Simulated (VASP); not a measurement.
BeSi2, 3 atoms in the cell. Symmetry: P-3m1, No. 164, trigonal system. Conventional cell: a = 3.399 Å, b = 3.399 Å, c = 4.162 Å, α = 90.00°, β = 90.00°, γ = 120.00°. Around Be (site symmetry -3m) lie 6 Si at 2.40 Å. Around Si (site symmetry 3m) lie 3 Be at 2.40 Å and 3 Si at 2.40 Å. The cell comes from a database or a generator and needn't be the stable form of this composition. The cell isn't the ideal one: Mg replaced by Be, lengths x 0.926, strained and moved within the space group.

* Program: VASP 6.6.1
* Task: single point
* Functional: PBE
* Potentials or basis: VASP PAW PBE potentials, release 64 (Be, Si)
* Cutoff: 520 eV
* k mesh: 6 × 6 × 4
* Occupations: gaussian, width 0.1 eV
* Spin: no spin polarisation
* Dipole correction: no
* Further INCAR settings: ALGO = Fast; EDIFF = 1e-06; NBANDS = 12

Potentials or basis: VASP PAW PBE potentials, release 64 (Be, Si).

Command:

```console
$ cat potpaw_PBE.64/Be/POTCAR potpaw_PBE.64/Si/POTCAR > POTCAR
$ mpirun -np 1 vasp_std > vasp.out
```

Hardware: 1 thread of Intel(R) Xeon(R) Platinum 8488C (Sapphire Rapids) (shared host).

How long does it take, and how much memory?

It took 6.4 s on 1 thread of Intel(R) Xeon(R) Platinum 8488C (Sapphire Rapids) (shared host), peak memory 0.15 GiB. Counts: scf iterations 11, k points 24.
